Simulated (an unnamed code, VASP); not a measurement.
# Cross-check of PbC2 between VASP and the unnamed code, part 3 of 3

Wanted: the spread between two codes on one cell, functional and k mesh. The cell is invented: As first built, before any earlier steps moved the atoms (in the runner's words): it takes the CaC2 structure with some of its atoms replaced by other elements, volume scaled by an estimate. It may not be a known or stable phase. The cell is taken from a series of VASP runs on this material, whose earlier steps may have relaxed, scaled or displaced it; both programs get it as it stands.

VASP 6.6.1 and the unnamed code.

So far. Step 6 (VASP: band structure, PBEsol): The PAW data sets were made with PBE, which is usual practice but a small mismatch for other functionals. At this level the cell is under a tension of 2.6 GPa, so at these settings it is away from equilibrium.

**11. VASP: band structure, BLYP**

Level of this step: BLYP; plane waves and PAW (Pb_d, C); invented cell (VASP).

The same cell, functional (in two slightly different forms), mesh and smearing now go to VASP, with its own data sets and cutoff.

Contents of INCAR:

```
SYSTEM = PbC2
PREC = Accurate
ENCUT = 520
EDIFF = 1E-06
NELM = 100
ISMEAR = 0
SIGMA = 0.02
LREAL = .FALSE.
ALGO = Normal
GGA = B5
ALDAX = 1
AGGAX = 1
AGGAC = 1
ALDAC = 0
LORBIT = 11
LWAVE = .FALSE.
LCHARG = .FALSE.
KPAR = 4
```

Contents of POSCAR:

```
PbC2
1.0
   -2.0641848795      2.0641848795      3.3773085415
    2.0641848795     -2.0641848795      3.3773085415
    2.0641848795      2.0641848795     -3.3773085415
Pb C
1 2
Direct
    0.0000000000      0.0000000000      0.0000000000
    0.5940435273      0.5940435273      0.0000000000
    0.4059564727      0.4059564727      0.0000000000
```

Contents of KPOINTS:

```
Automatic mesh
0
Gamma
5 5 5
0 0 0
```

Contents of KPOINTS_OPT:

```
Line mode
16
Line-mode
Reciprocal
  0.00000000   0.00000000   0.00000000 GAMMA
  0.00000000   0.00000000   0.50000000 X

  0.00000000   0.00000000   0.50000000 X
 -0.18677800   0.18677800   0.50000000 Y

 -0.18677800   0.18677800   0.50000000 Y
 -0.34338900   0.34338900   0.34338900 S

 -0.34338900   0.34338900   0.34338900 S
  0.00000000   0.00000000   0.00000000 GAMMA

  0.00000000   0.00000000   0.00000000 GAMMA
  0.50000000   0.50000000  -0.50000000 Z

  0.50000000   0.50000000  -0.50000000 Z
  0.34338900   0.65661100  -0.34338900 S1

  0.34338900   0.65661100  -0.34338900 S1
  0.00000000   0.50000000   0.00000000 N

  0.00000000   0.50000000   0.00000000 N
  0.25000000   0.25000000   0.25000000 P

  0.25000000   0.25000000   0.25000000 P
  0.50000000   0.50000000  -0.18677800 Y1

  0.50000000   0.50000000  -0.18677800 Y1
  0.50000000   0.50000000  -0.50000000 Z

  0.00000000   0.00000000   0.50000000 X
  0.25000000   0.25000000   0.25000000 P
```

The projector-augmented-wave data sets are Pb_d and C (PBE family, release 64).

On the command line:

```console
mpirun -np 4 vasp_std
```

Numbers of over 12 decimals in the logs are rounded to 6 here.

The program printed:

```text
[banner, memory and clock lines left out]
running    4 mpi-ranks, on    1 nodes
[...]
[... a notice as in an earlier step ...]

 LDA part: xc-table for (Slater(with rela. corr.)+VWN5), standard interpolation
 POSCAR, INCAR and KPOINTS ok, starting setup
[...]
entering main loop
       N       E                     dE             d eps       ncg     rms          rms(c)
DAV:   1     0.178847198900E+03    0.17885E+03   -0.10947E+04   540   0.151E+03
DAV:   2    -0.467186807059E+01   -0.18352E+03   -0.17886E+03   624   0.374E+02
DAV:   3    -0.205366212050E+02   -0.15865E+02   -0.15835E+02   694   0.111E+02
DAV:   4    -0.209429734753E+02   -0.40635E+00   -0.40614E+00   740   0.218E+01
[...]
DAV:  12    -0.170951196628E+02    0.24119E-04   -0.37837E-04   652   0.127E-01    0.144E-02
DAV:  13    -0.170951209864E+02   -0.13236E-05   -0.35187E-05   603   0.417E-02    0.355E-03
DAV:  14    -0.170951210300E+02   -0.43586E-07   -0.27878E-06   558   0.177E-02
   1 F= -.17095121E+02 E0= -.17095121E+02  d E =-.209540E-12
 Start KPOINTS_OPT (optional k-point list driver)
k-point batch [1-18\176]
       N       E                     dE             ncg
DAV:   1     0.975805220336E+03   -0.73735E+04      540
DAV:   2    -0.219787358609E+04   -0.31737E+04      638
DAV:   3    -0.244155009532E+04   -0.24368E+03      652
DAV:   4    -0.244804094684E+04   -0.64909E+01      701
DAV:   5    -0.244824503864E+04   -0.20409E+00      752
DAV:   6    -0.244824795518E+04   -0.29165E-02      724
DAV:   7    -0.244824799337E+04   -0.38189E-04      737
DAV:   8    -0.244824799378E+04   -0.40517E-06      530
[...]
k-point batch [163-176\176]
       N       E                     dE             ncg
DAV:   1     0.347165132980E+04   -0.10569E+05      420
DAV:   2     0.109631796847E+04   -0.23753E+04      504
DAV:   3     0.925105878652E+03   -0.17121E+03      483
DAV:   4     0.920023936735E+03   -0.50819E+01      572
DAV:   5     0.919856538261E+03   -0.16740E+00      552
DAV:   6     0.919852603806E+03   -0.39345E-02      596
DAV:   7     0.919852564451E+03   -0.39355E-04      545
DAV:   8     0.919852563970E+03   -0.48162E-06      477
```

Parts of OUTCAR (step 11):

```text
  Total        1.1561055      1.1561055      0.2166581      0.0000000      0.0000000      0.0000000
  in kB       32.1795637     32.1795637      6.0305583      0.0000000      0.0000000      0.0000000
  external PRESSURE =      23.4632285 kB  Pullay stress =       0.0000000 kB

 POSITION                                       TOTAL-FORCE (eV/Angst)
 -----------------------------------------------------------------------------------
      0.00000      0.00000      0.00000        -0.000000     -0.000000     -0.000000
      0.00000      0.00000      4.01254        -0.000000     -0.000000     -0.667190
      0.00000      0.00000      2.74208         0.000000      0.000000      0.667190
 -----------------------------------------------------------------------------------
    total drift:                               -0.000000      0.000000     -0.000000

  FREE ENERGIE OF THE ION-ELECTRON SYSTEM (eV)
  ---------------------------------------------------
  free  energy   TOTEN  =       -17.0951210300 eV

  energy  without entropy=      -17.0951210300  energy(sigma->0) =      -17.09512103

[... 2 parts as in an earlier step ...]

[... 1 further part left out ...]
[key lines of the parts left out:]
E-fermi :   3.9465
```

At this level the cell is under a pressure of 2.3 GPa, so at these settings it is away from equilibrium.

**12. Differences**

Both answers:

```
                                        quantity  unnamed  VASP  difference
                                  pressure (GPa)    2.29   2.35       -0.06
pressure without the unnamed code's Pulay correction (GPa)    2.07   2.35       -0.27
                   gap over the path points (eV)   1.925  1.917      +0.008
```

Forces (eV/Å; atoms numbered as in POSCAR):

```
atom       unnamed x, y, z          VASP x, y, z
 Pb1   0.000, 0.000, 0.000   0.000, 0.000, 0.000
  C2  0.000, 0.000, -0.620  0.000, 0.000, -0.667
  C3   0.000, 0.000, 0.620   0.000, 0.000, 0.667
```

Levels at points of the path, from each program's valence-band top (eV; 4 filled, then empty):

```
k (reciprocal lattice)                            unnamed                               VASP
     0.000 0.000 0.000  -3.67 -2.24 -2.24 -0.15 3.88 4.01  -3.67 -2.24 -2.24 -0.16 3.88 4.02
     0.000 0.000 0.200  -3.99 -2.58 -1.68 -0.24 3.15 3.16  -4.00 -2.58 -1.68 -0.24 3.16 3.16
     0.000 0.000 0.400  -4.52 -3.66 -3.13 -0.53 2.56 4.24  -4.52 -3.66 -3.14 -0.57 2.56 4.24
    -0.025 0.025 0.500  -4.62 -4.37 -3.19 -0.48 2.46 4.77  -4.62 -4.38 -3.20 -0.52 2.46 4.78
    -0.100 0.100 0.500  -4.77 -4.26 -2.75 -0.47 2.57 4.22  -4.78 -4.27 -2.76 -0.50 2.57 4.23
    -0.174 0.174 0.500  -5.05 -4.04 -2.04 -0.50 2.83 3.47  -5.06 -4.05 -2.05 -0.53 2.83 3.47
    -0.229 0.229 0.458  -5.28 -3.72 -1.57 -0.67 3.12 3.18  -5.28 -3.73 -1.58 -0.69 3.12 3.18
    -0.291 0.291 0.396  -5.45 -2.99 -1.49 -0.96 3.29 3.41  -5.46 -3.00 -1.48 -1.01 3.29 3.41
    -0.343 0.343 0.343  -5.50 -2.46 -1.90 -0.96 3.46 3.50  -5.50 -2.46 -1.89 -1.00 3.46 3.50
    -0.206 0.206 0.206  -4.47 -1.90 -1.64 -0.25 2.44 2.55  -4.47 -1.90 -1.66 -0.25 2.44 2.55
```

The forces differ by 22 meV/Å r.m.s., which is 7.1 % of the r.m.s. force of 0.31 eV/Å (both taken over all components). Among the levels compared at these points, filled levels agree within 50 meV and empty ones within 11 meV. The unnamed code's pressure holds a Pulay correction of 0.22 GPa; VASP's holds none.

**13. Other set-ups**

Further runs change the set-up of one program: the unnamed code's method, potentials or start, or VASP's data sets, cutoff or form of LDA. The table gives the unnamed code less VASP for each quantity, since a change that brings one quantity closer may part another.

```csv
run,r.m.s. force difference (meV/Å),pressure (GPa),gap over the path points (eV),pressure without the unnamed code's Pulay correction (GPa)
as above,22,-0.056,0.0079,-0.27
cores kept as stored,24,-0.050,0.0065,-0.28
The unnamed code's larger PAW set (cutoff 800 eV),24,-0.028,0.011,
norm-conserving potentials (cutoff 1116 eV),200,0.52,-0.0061,
```

Wall times of the further runs, in the table's order: the unnamed code 0.95 s, the unnamed code 2.7 s and the unnamed code 3.7 s, on 2 threads of Arm Neoverse V2, shared host.

**14. What came out**

```
r.m.s. force difference (band structure, LDA)    : 74 meV/Å
r.m.s. force difference (band structure, PBEsol) : 80 meV/Å
r.m.s. force difference (band structure, BLYP)   : 7.1 % of the r.m.s. force
```

The r.m.s. force difference is 80 meV/Å (band structure, PBEsol), beyond the 12 meV/Å picked in this series as the mark of a large difference. Band structure, LDA, cores kept as stored: r.m.s. force difference goes from 74 to 48 meV/Å; the difference in pressure goes from -0.31 to -0.23 GPa. Band structure, LDA, norm-conserving potentials (cutoff 1116 eV): r.m.s. force difference goes from 74 to 9.8 meV/Å; the difference in pressure goes from -0.31 to -0.075 GPa; the difference in pressure without the unnamed code's Pulay correction goes from -0.54 to -0.13 GPa. Band structure, PBEsol, the unnamed code's larger PAW set (cutoff 800 eV): the difference in gap over the path points goes from 0.0072 to 0.012 eV. Band structure, PBEsol, norm-conserving potentials (cutoff 1116 eV): r.m.s. force difference goes from 80 to 2.1 meV/Å; the difference in pressure goes from -0.17 to -0.016 GPa; the difference in gap over the path points goes from 0.0072 to 0.0037 eV. Band structure, BLYP, the unnamed code's larger PAW set (cutoff 800 eV): the difference in pressure goes from -0.056 to -0.028 GPa; the difference in gap over the path points goes from 0.0079 to 0.011 eV. 8 further runs of this series are not shown here. How closely two codes agree says nothing of how well the functional describes the real material.

[Lines on the potential files, build, host, timing and source positions are cut from VASP's logs without a mark.]

[Logs are printed without paths, hosts, clocks, repeated set-up lines and the standing remarks that a program may print on its own settings, such as how far it seeks lower states.]

[Hosts, paths, dates, database ids (printed as entryN), source tags and the programs' standing remarks are cut or masked in the printed files.]
